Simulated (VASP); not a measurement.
# InP: optical spectrum of independent particles against functional and spin-orbit coupling

InP, F-43m (no. 216), 2 atoms in the cell.

| Functional | Spin-orbit coupling | Setting moved in this group | Its value here | ε at zero frequency, electronic | Main absorption peak (eV) | Refractive index at 633 nm | Refractive index at 1064 nm | Peak of the loss function (eV) | Time (s) |
|---|---|---|---|---|---|---|---|---|---|
| PBE | no | xc | PBE | 14.94 | 4.26 | 3.38 | 3.33 | 15.0 | 5.1 |
| LDA | no | xc | LDA | 22.06 | 4.14 | 3.97 | 3.57 | 15.1 | 3.6 |
| PBEsol | no | xc | PBEsol | 17.54 | 4.18 | 3.65 | 3.47 | 15.1 | 5.6 |
| r2SCAN | no | xc | r2SCAN | 10.46 | 4.62 | 3.68 | 3.37 | 15.7 | 27 |
| TB-mBJ | no | xc | TB-mBJ | 8.31 | 4.83 | 3.07 | 3.02 | 15.4 | 43 |
| TPSS | no | xc | TPSS | 13.05 | 4.35 | 3.82 | 3.17 | 15.2 | 35 |
| PBE | yes | soc | yes | 14.98 | 4.26 | 3.42 | 3.34 | 15.0 | 22 |

Limits: in 6 of the 7 rows: spin-orbit coupling is left out; with these heavy atoms it splits the band edges and lowers gap and onset; The 8×8×8 mesh is coarse for a spectrum: peaks stand apart that a denser mesh merges, and ε at zero frequency can be far too high in small-gap crystals.

## Input of the first row

INCAR:
```
ALGO = Normal
CSHIFT = 0.1
EDIFF = 1E-7
ENCUT = 300
GGA = PE
ISMEAR = 0
KPAR = 4
LASPH = T
LCHARG = F
LOPTICS = T
LWAVE = T
NBANDS = 25
NEDOS = 2000
PREC = Accurate
SIGMA = 0.02
```

KPOINTS:
```
k-points
0
Gamma
  8 8 8
```

POSCAR:
```
InP
1.0
    0.0000000000      2.9305000000      2.9305000000
    2.9305000000      0.0000000000      2.9305000000
    2.9305000000      2.9305000000      0.0000000000
In P
1 1
Direct
    0.0000000000      0.0000000000      0.0000000000
    0.7500000000      0.7500000000      0.7500000000
```

Commands:
```
cat potpaw_PBE.64/In_d/POTCAR potpaw_PBE.64/P/POTCAR > POTCAR
mpirun -np 4 vasp_std > vasp.out
```

INCAR of the last row against that of the first:
```
- NBANDS = 25
+ GGA_COMPAT = F
+ LSORBIT = T
+ MAGMOM = 6*0
+ NBANDS = 50
```

VASP 6.6.1 took 5.1 s on 4 cores (Intel Xeon 6975P-C (Granite Rapids)), a shared host.
